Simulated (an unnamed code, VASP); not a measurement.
## MgH50C24S2O18F6 (Mg2+ triflate in dimethoxyethane and diethyl carbonate at 300 K) in two plane-wave programs

Wanted: the spread between two codes on one cell, functional and k mesh. Of the first pair: The structure shown is the start of the unnamed-code relaxation below; VASP solves that cell, so the two are compared at the walk's first step.

Calculated with the unnamed code; plane waves, with VASP 6.6.1 beside it; PBE with D3(BJ).

### 1. Set-up

The cell holds 101 atoms: 24 C, 18 O, 50 H, 2 S, 6 F and 1 Mg. Its edges and angles: a = 10.575 Å, b = 10.575 Å, c = 10.575 Å, α = 90.0°, β = 90.0°, γ = 90.0°. As first built, before any earlier steps moved the atoms or strained the cell (in the runner's words): 3 dimethoxyethane, 2 diethyl carbonate, 1 Mg2+, 2 triflate placed at random, at 1.16 g/cm^3; overlaps pushed apart, then 10 ps at 550 K with divalent ions of Li, Roberts, Chakravorty and Merz (J. Chem. Theory Comput. 9, 2733 (2013)); MMFF94 bonds, angles, torsions, charges and radii (Halgren, J. Comput. Chem. 17, 490 (1996)) in harmonic and 12-6 forms; charges of ions scaled by 0.8. Snapshot after 30 ps at 300 K and fixed volume.

### 2. The unnamed code: relaxation, PBE with D3(BJ)

The unnamed code runs on its default PAW (the set named soft_2) files.

The two programs are compared at the cell with which this relaxation starts, whose forces are those of its first step.

Contents of input.yaml:

```yaml
crystal:
  lattice:
    - [10.57534, 0.0, 0.0]
    - [0.0, 10.57534, 0.0]
    - [0.0, 0.0, 10.57534]
  atoms:
    - { symbol: C, position: [0.04109, 0.86576, 0.66225] }
    - { symbol: C, position: [0.05318, 0.98768, 0.72119] }
    - { symbol: O, position: [0.06891, 0.96883, 0.8538] }
    - { symbol: C, position: [0.19111, 0.95045, 0.8935] }
    - { symbol: O, position: [0.28212, 0.95255, 0.82149] }
    - { symbol: O, position: [0.19187, 0.94298, 0.01997] }
    - { symbol: C, position: [0.31387, 0.91839, 0.07387] }
    - { symbol: C, position: [0.30499, 0.85545, 0.20545] }
    - { symbol: H, position: [0.13467, 0.81387, 0.67244] }
    - { symbol: H, position: [0.96168, 0.80707, 0.6902] }
    - { symbol: H, position: [0.0336, 0.88068, 0.54853] }
    - { symbol: H, position: [0.13374, 0.0411, 0.68109] }
    - { symbol: H, position: [0.96409, 0.04163, 0.70427] }
    - { symbol: H, position: [0.36814, 0.00729, 0.07936] }
    - { symbol: H, position: [0.36562, 0.84549, 0.01517] }
    - { symbol: H, position: [0.26466, 0.76132, 0.19971] }
    - { symbol: H, position: [0.23049, 0.90725, 0.26309] }
    - { symbol: H, position: [0.39614, 0.85315, 0.25684] }
    - { symbol: C, position: [0.15141, 0.29153, 0.38486] }
    - { symbol: C, position: [0.01734, 0.2681, 0.44157] }
    - { symbol: O, position: [0.97585, 0.38476, 0.5004] }
    - { symbol: C, position: [0.8502, 0.38412, 0.52957] }
    - { symbol: O, position: [0.77198, 0.30672, 0.49301] }
    - { symbol: O, position: [0.82647, 0.49335, 0.59502] }
    - { symbol: C, position: [0.69119, 0.5074, 0.62282] }
    - { symbol: C, position: [0.65706, 0.48092, 0.76103] }
    - { symbol: H, position: [0.21161, 0.35094, 0.44306] }
    - { symbol: H, position: [0.19992, 0.1961, 0.37357] }
    - { symbol: H, position: [0.14035, 0.33766, 0.29] }
    - { symbol: H, position: [0.95247, 0.24047, 0.36339] }
[... 65 atom lines left out ...]
    - { symbol: O, position: [0.5325, 0.76542, 0.47293] }
    - { symbol: C, position: [0.33699, 0.62506, 0.52413] }
    - { symbol: F, position: [0.40686, 0.51622, 0.54388] }
    - { symbol: F, position: [0.29342, 0.62094, 0.40564] }
    - { symbol: F, position: [0.22788, 0.61514, 0.59711] }
    - { symbol: Mg, position: [0.4404, 0.95761, 0.72191] }
kpoints:
  mp_grid: { grid: [1, 1, 1] }
hamiltonian:
  xc: pbe
  dispersion: d3bj
scf:
  occupations: { method: fixed }
output:
  forces: true
relax:
  f_tol: 0.05
  max_steps: 200
  cell: {}
```

Command:

```console
> dft run input.yaml --threads 4 --pin off --max-ram 8192MiB --backend cpu --events-out ev --progress --plain --runs-dir out
```

Numbers of over 12 decimals in the logs are rounded to 6 here.

What it wrote:

```text
Engine: dft, x86_64-unknown-linux-gnu
Pseudopotentials: kind: paw
Pseudopotential: C, paw, valence charge 4, recommended cutoff 420 eV (normal), C.paw
Pseudopotential: O, paw, valence charge 6, recommended cutoff 420 eV (normal), O.paw
Pseudopotential: H, paw, valence charge 1, recommended cutoff 420 eV (normal), H.paw
Pseudopotential: S, paw, valence charge 6, recommended cutoff 420 eV (normal), S.paw
Pseudopotential: F, paw, valence charge 7, recommended cutoff 420 eV (normal), F.paw
Pseudopotential: Mg, paw, valence charge 10, recommended cutoff 420 eV (normal), Mg.paw
Functional definition: PBE
  parameter kappa = 0.804
  parameter beta = 0.066725
  exchange = pbe_x(kappa = kappa, mu = beta*pi^2/3)
  correlation = pbe_c(beta = beta)
Crystal: 101 atoms, lattice volume = 1182.723 Å³
Basis set: ecut = 420 eV, 23031 PW (Γ), exchange–correlation on 144×144×144 points (8 copies of the dense FFT grid, shifted against one another)
Bands: 260, of which v1, the nominal top of the filled ones, is band 159 counted from 1 (158 counted from 0)
Symmetry: 1 space group operations
Space group: P1 (ITA 1), of the structure as read, at distance tolerance 1.1e-4 Å
k-points: 1
Non-local potential: C, projectors of the file, l = 0: 2, l = 1: 2, l = 2: 1
Non-local potential: O, projectors of the file, l = 0: 2, l = 1: 2, l = 2: 1
Non-local potential: H, projectors of the file, l = 0: 2, l = 1: 1
Non-local potential: S, projectors of the file, l = 0: 2, l = 1: 2, l = 2: 2
Non-local potential: F, projectors of the file, l = 0: 2, l = 1: 2, l = 2: 1
Non-local potential: Mg, projectors of the file, l = 0: 3, l = 1: 2, l = 2: 1
PAW form: soft (Blöchl's): semilocal exchange-correlation on the pseudo side does not see the compensation charge
PAW one-centre angular grid: C, 110 points (default); XC on 64 Gauss nodes
PAW one-centre angular grid: O, 110 points (default); XC on 64 Gauss nodes
PAW one-centre angular grid: H, 110 points (default); XC on 64 Gauss nodes
PAW one-centre angular grid: S, 110 points (default); XC on 64 Gauss nodes
PAW one-centre angular grid: F, 110 points (default); XC on 64 Gauss nodes
PAW one-centre angular grid: Mg, 110 points (default); XC on 64 Gauss nodes
Initial density: superposition of atomic densities (neutral atoms: chi_scale 0, normalization atom), corrected by the library's trained network
Initial wavefunctions: pseudopotential atomic-orbital guess
Functional: x = pbe(κ = 0.804, μ = 0.219515), c = pbe(β = 0.066725)
SCF iter   1: F=—  HF=-25606.096039 eV  |F-HF|=—  |Δ(HF+E_count)|=         —  Δρ=5.15e-3  dr2=5.52e-1  ethr=1.77e-3  ⟨swp⟩=4.0  Hψ=874  notcnv=0  defer=98
preconditioner: auto → Resta (q_TF=auto, 2.192 Å⁻¹)  ε∞=2.4  [insulator: Δε(μ)=4.612 eV  Ē_g=15.789 eV  n_scr=202 (ndim 8)  ℏωp=18.4 eV  f_vac=0.308  ε∞_Penn≈2.4]
SCF iter   2: F=—  HF=-25605.934565 eV  |F-HF|=—  |Δ(HF+E_count)|=   1.61e-1  Δρ=2.63e-3  dr2=1.34e-1  ethr=1.74e-4  ⟨swp⟩=3.0  Hψ=420  notcnv=0  defer=98
SCF iter   3: F=—  HF=-25605.904090 eV  |F-HF|=—  |Δ(HF+E_count)|=   3.05e-2  Δρ=1.48e-3  dr2=3.65e-2  ethr=4.22e-5  ⟨swp⟩=3.0  Hψ=308  notcnv=0  defer=43
automatic band count: iteration 3 solves 204 bands in place of 260: the levels show a gap, and the empty bands left out lie too high to hold charge; the band table lists the bands solved (type scf.n_extra_bands for more)
SCF iter   4: F=—  HF=-25605.893364 eV  |F-HF|=—  |Δ(HF+E_count)|=   1.07e-2  Δρ=6.16e-4  dr2=5.83e-3  ethr=1.15e-5  ⟨swp⟩=3.0  Hψ=356  notcnv=0  defer=43
SCF iter   5: F=—  HF=-25605.891874 eV  |F-HF|=—  |Δ(HF+E_count)|=   1.49e-3  Δρ=2.98e-4  dr2=1.06e-3  ethr=1.83e-6  ⟨swp⟩=2.0  Hψ=320  notcnv=0  defer=43
SCF iter   6: F=—  HF=-25605.891719 eV  |F-HF|=—  |Δ(HF+E_count)|=   1.55e-4  Δρ=1.44e-4  dr2=2.17e-4  ethr=3.35e-7  ⟨swp⟩=2.0  Hψ=312  notcnv=0  defer=43
SCF iter   7: F=—  HF=-25605.891651 eV  |F-HF|=—  |Δ(HF+E_count)|=   6.83e-5  Δρ=3.54e-5  dr2=1.49e-5  ethr=6.82e-8  ⟨swp⟩=2.0  Hψ=311  notcnv=0  defer=42
SCF iter   8: F=—  HF=-25605.893187 eV  |F-HF|=—  |Δ(HF+E_count)|=   1.54e-3  Δρ=2.17e-5  dr2=5.00e-6  ethr=4.70e-9  ⟨swp⟩=2.0  Hψ=362  notcnv=0  defer=41
SCF iter   9: F=—  HF=-25605.893187 eV  |F-HF|=—  |Δ(HF+E_count)|=   3.86e-7  Δρ=6.03e-6  dr2=4.23e-7  ethr=1.57e-9  ⟨swp⟩=2.0  Hψ=309  notcnv=0  defer=41
SCF iter  10: F=-25605.893187 eV  HF=-25605.893187 eV  |F-HF|=2.16e-8  |Δ(HF+E_count)|=   5.13e-8  Δρ=2.48e-6  dr2=7.24e-8  ethr=3.14e-11  ⟨swp⟩=5.0  Hψ=700  notcnv=0
SCF 1 converged in 10 iterations: F = -25605.893187 eV  dr2 = 7.24e-8
  greatest PAW one-centre occupation: 1.000 electrons in one spin orbital (limit 2), on the Mg atom at site 100 (counted from 0), in its partial waves of l = 0
[...]
0.002097       0.004547       0.023348
  P = ⅓ Tr σ = 0.0180 GPa (0.180 kbar)
--- Relaxed structure (55 steps of the walk, 51 accepted, 5 SCFs on fresh bases) ---
  F+E_penalty+E_count = -25610.20577436 eV   max|allowed force component| = 1.937e-2 eV/Å   (the final SCF, on the basis selected at the relaxed cell)
  cell:  # Å, volume = 1066.9264 Å³
    - [10.350850, -0.040773, 0.135242]
    - [-0.040773, 10.210299, -0.00421648]
    - [0.135242, -0.00421648, 10.097246]
  atoms:
    - { symbol: C, position: [-0.034767, 0.796347, 0.675151] }
    - { symbol: C, position: [0.048123, 0.916007, 0.698013] }
    - { symbol: O, position: [0.074323, 0.926335, 0.839422] }
    - { symbol: C, position: [0.195083, 0.921244, 0.876538] }
    - { symbol: O, position: [0.291113, 0.907139, 0.802463] }
    - { symbol: O, position: [0.200006, 0.939452, 0.00607037] }
    - { symbol: C, position: [0.328544, 0.936354, 0.062570] }
    - { symbol: C, position: [0.315368, 0.989152, 0.201196] }
    - { symbol: H, position: [0.015016, 0.706736, 0.703049] }
    - { symbol: H, position: [0.873463, 0.803363, 0.731261] }
    - { symbol: H, position: [-0.055662, 0.789099, 0.569331] }
    - { symbol: H, position: [0.139948, -0.087507, 0.642043] }
    - { symbol: H, position: [0.996367, 0.00619598, 0.675865] }
    - { symbol: H, position: [0.394985, -0.00465179, 0.000508669] }
    - { symbol: H, position: [0.361755, 0.834617, 0.060739] }
    - { symbol: H, position: [0.246061, 0.931525, 0.261269] }
    - { symbol: H, position: [0.284820, 1.091733, 0.200814] }
    - { symbol: H, position: [0.409200, 0.982910, 0.248181] }
    - { symbol: C, position: [0.145188, 0.218638, 0.454172] }
    - { symbol: C, position: [0.00104716, 0.239131, 0.462036] }
    - { symbol: O, position: [0.978038, 0.366456, 0.521590] }
    - { symbol: C, position: [0.852355, 0.392467, 0.545308] }
    - { symbol: O, position: [0.762616, 0.319134, 0.521264] }
    - { symbol: O, position: [0.844414, 0.511754, 0.599842] }
    - { symbol: C, position: [0.714265, 0.555371, 0.634678] }
    - { symbol: C, position: [0.677946, 0.520663, 0.776617] }
    - { symbol: H, position: [0.186272, 0.221497, 0.552991] }
    - { symbol: H, position: [0.165915, 0.122020, 0.411586] }
    - { symbol: H, position: [0.193416, 0.293349, 0.391982] }
    - { symbol: H, position: [0.957343, 0.237524, 0.364030] }
    - { symbol: H, position: [-0.047958, 0.164639, 0.524068] }
    - { symbol: H, position: [0.647141, 0.512532, 0.564228] }
    - { symbol: H, position: [0.717626, 0.661413, 0.619831] }
    - { symbol: H, position: [0.679147, 0.414504, 0.793469] }
    - { symbol: H, position: [0.580271, 0.556245, 0.800245] }
    - { symbol: H, position: [0.744258, 0.567592, 0.845516] }
    - { symbol: C, position: [0.432357, 0.329496, 0.153928] }
    - { symbol: O, position: [0.512104, 0.441907, 0.137727] }
    - { symbol: C, position: [0.632914, 0.425190, 0.198797] }
    - { symbol: C, position: [0.703418, 0.556104, 0.196333] }
    - { symbol: O, position: [0.823051, 0.539535, 0.260762] }
    - { symbol: C, position: [0.881468, 0.661430, 0.291501] }
    - { symbol: H, position: [0.408632, 0.311686, 0.259881] }
    - { symbol: H, position: [0.342541, 0.347770, 0.101981] }
    - { symbol: H, position: [0.479287, 0.241670, 0.111836] }
    - { symbol: H, position: [0.690253, 0.349176, 0.146531] }
[...]
- { symbol: C, position: [0.052908, 0.297584, 0.089364] }
    - { symbol: O, position: [0.104579, 0.345715, 0.966877] }
    - { symbol: C, position: [0.032622, 0.453773, 0.918286] }
    - { symbol: C, position: [0.071257, 0.586668, 0.975151] }
    - { symbol: O, position: [0.180005, 0.646448, 0.909670] }
    - { symbol: C, position: [0.300713, 0.590039, 0.940694] }
[...]
- { symbol: C, position: [0.689659, 0.981450, 0.480803] }
    - { symbol: O, position: [0.575292, 1.031075, 0.545888] }
    - { symbol: C, position: [0.522806, 0.146423, 0.486634] }
    - { symbol: C, position: [0.473673, 0.230600, 0.599219] }
    - { symbol: O, position: [0.388904, 0.150145, 0.681681] }
    - { symbol: C, position: [0.332901, 0.225657, 0.788878] }
[...]
- { symbol: H, position: [0.667990, 0.946875, 0.380680] }
    - { symbol: H, position: [0.444692, 0.117043, 0.420801] }
    - { symbol: H, position: [0.598539, 0.199711, 0.430779] }
    - { symbol: H, position: [0.554386, 0.266557, 0.658156] }
    - { symbol: H, position: [0.419186, 0.314186, 0.561885] }
    - { symbol: H, position: [0.262737, 0.163824, 0.842444] }
    - { symbol: H, position: [0.281817, 0.310003, 0.748526] }
    - { symbol: H, position: [0.408692, 0.258804, 0.855504] }
    - { symbol: O, position: [0.789128, 0.061561, 0.780560] }
    - { symbol: S, position: [0.679026, 0.049676, 0.871776] }
    - { symbol: O, position: [0.623808, 0.170350, -0.075516] }
    - { symbol: O, position: [0.579102, 0.952794, 0.829235] }
    - { symbol: C, position: [0.741483, 0.962382, 1.019935] }
    - { symbol: F, position: [0.788842, 0.844053, 0.985699] }
    - { symbol: F, position: [0.646260, 0.943925, 0.112495] }
    - { symbol: F, position: [0.836379, 0.032889, 0.075209] }
    - { symbol: O, position: [0.485588, 0.758926, 0.613104] }
    - { symbol: S, position: [0.410306, 0.773799, 0.490373] }
    - { symbol: O, position: [0.327521, 0.890539, 0.507152] }
    - { symbol: O, position: [0.481672, 0.760818, 0.366039] }
    - { symbol: C, position: [0.296198, 0.630564, 0.491970] }
    - { symbol: F, position: [0.363139, 0.519359, 0.469649] }
    - { symbol: F, position: [0.210762, 0.644345, 0.394752] }
    - { symbol: F, position: [0.232030, 0.619779, 0.608278] }
    - { symbol: Mg, position: [0.445897, 0.950342, 0.689311] }
```

The job ended after 3.9 min (4 threads of Intel Xeon Platinum 8488C (Sapphire Rapids), shared host; peak memory 1.3 GiB).

### 3. VASP: single point, PBE with D3(BJ), start cell, pair 1

The same cell, functional and mesh now go to VASP, with its own data sets.

Lines of VASP's logs that name or quote its potential files are left out.

Contents of INCAR:

```
SYSTEM = MgH50C24S2O18F6
PREC = Accurate
ENCUT = 520
EDIFF = 1E-06
NELM = 120
ISMEAR = 0
SIGMA = 0.01
LREAL = Auto
ALGO = Normal
GGA = PE
IVDW = 12
NBANDS = 232
LORBIT = 11
LWAVE = .FALSE.
LCHARG = .FALSE.
ISIF = 2
LASPH = .TRUE.
GGA_COMPAT = .FALSE.
EFERMI = MIDGAP
NCORE = 2
```

Contents of POSCAR:

```
MgH50C24S2O18F6
1.0
   10.5753400000      0.0000000000      0.0000000000
    0.0000000000     10.5753400000      0.0000000000
    0.0000000000      0.0000000000     10.5753400000
C O H S F Mg
24 18 50 2 6 1
Direct
    0.0410861495      0.8657593988      0.6622482114
    0.0531803233      0.9876845567      0.7211872148
    0.1911144228      0.9504469833      0.8935031876
    0.3138717053      0.9183912763      0.0738699654
    0.3049925582      0.8554524015      0.2054496593
    0.1514088436      0.2915272700      0.3848576027
    0.0173422320      0.2680953993      0.4415744553
    0.8502043433      0.3841200377      0.5295716261
    0.6911929073      0.5073973981      0.6228168551
    0.6570568890      0.4809207080      0.7610346334
    0.3849710742      0.3424003389      0.1555221865
    0.5840190481      0.4216129221      0.1911806145
    0.6513454887      0.5424884685      0.2366732417
    0.8418925538      0.6371993714      0.2700906070
    0.0257013013      0.3433459350      0.0413698283
    0.0821912109      0.4752187637      0.8756030539
    0.0966966547      0.5927941797      0.9526407662
    0.3144296070      0.5948177553      0.9639217273
    0.7047432990      0.9605175815      0.5765204712
    0.5282005118      0.0753640072      0.5004945467
    0.4632758852      0.1818192134      0.5715277239
    0.3486223611      0.2411080873      0.7424158467
    0.7744810096      0.9844600741      0.9960814499
    0.3369915294      0.6250579178      0.5241344486
    0.0689055860      0.9688293710      0.8537976084
    0.2821185891      0.9525462066      0.8214865905
    0.1918708997      0.9429767743      0.0199709891
    0.9758456939      0.3847630431      0.5003999871
    0.7719846360      0.3067229990      0.4930054258
    0.8264698818      0.4933458404      0.5950163304
[... 65 atom lines left out ...]
    0.7343215443      0.9198758621      0.1002331840
    0.8661943729      0.0536436654      0.0429395178
    0.4068616234      0.5162198095      0.5438784947
    0.2934184622      0.6209445748      0.4056418044
    0.2278791982      0.6151386149      0.5971060978
    0.4404019162      0.9576146015      0.7219058678
```

Contents of KPOINTS:

```
Automatic mesh
0
Gamma
1 1 1
0 0 0
```

Potentials, in the order of the species: C, O, H, S, F and Mg (PBE family, release 64).

Command:

```console
> mpirun -np 8 vasp_gam
```

What it wrote:

```text
[banner, memory and clock lines left out]
running    8 mpi-ranks, on    1 nodes
[...]
LDA part: xc-table for (Slater+PW92), standard interpolation
 POSCAR, INCAR and KPOINTS ok, starting setup
[...]
entering main loop
       N       E                     dE             d eps       ncg     rms          rms(c)
DAV:   1     0.256793154116E+04    0.25679E+04   -0.16635E+05   472   0.124E+03
DAV:   2    -0.319574418544E+03   -0.28875E+04   -0.27522E+04   592   0.306E+02
DAV:   3    -0.597881627802E+03   -0.27831E+03   -0.27612E+03   568   0.100E+02
DAV:   4    -0.603920380821E+03   -0.60388E+01   -0.60134E+01   600   0.160E+01
[...]
DAV:  18    -0.554440855362E+03    0.49636E-05   -0.10458E-05   576   0.970E-03    0.460E-03
DAV:  19    -0.554440852759E+03    0.26033E-05   -0.21306E-06   440   0.598E-03    0.239E-03
DAV:  20    -0.554440852377E+03    0.38175E-06   -0.11769E-06   408   0.315E-03
   1 F= -.55922139E+03 E0= -.55922139E+03  d E =0.000000E+00
```

Parts of OUTCAR (step 3):

```text
  FREE ENERGIE OF THE ION-ELECTRON SYSTEM (eV)
  ---------------------------------------------------
  free  energy   TOTEN  =      -559.2213895605 eV

  energy  without entropy=     -559.2213895605  energy(sigma->0) =     -559.22138956

[... 1 further part left out ...]
```

The run ends at a pressure of 0.26 GPa, with forces up to 5.0 eV/Å.

(Continued in part 2 of 2.)

[Lines on the potential files, build, host, timing and source positions are cut from VASP's logs without a mark.]

[Logs are printed without paths, hosts, clocks, repeated set-up lines and the standing remarks that a program may print on its own settings, such as how far it seeks lower states.]

[Hosts, paths, dates, database ids (printed as entryN), source tags and the programs' standing remarks are cut or masked in the printed files.]

[VASP runs that did not converge can be left out without a line of their own.]

[The MMFF94 radii named for the starting cell were scaled by 0.96; in molecules described by MMFF94, hydrogen bound to N, O or S took a small fixed 12-6 site in their place.]
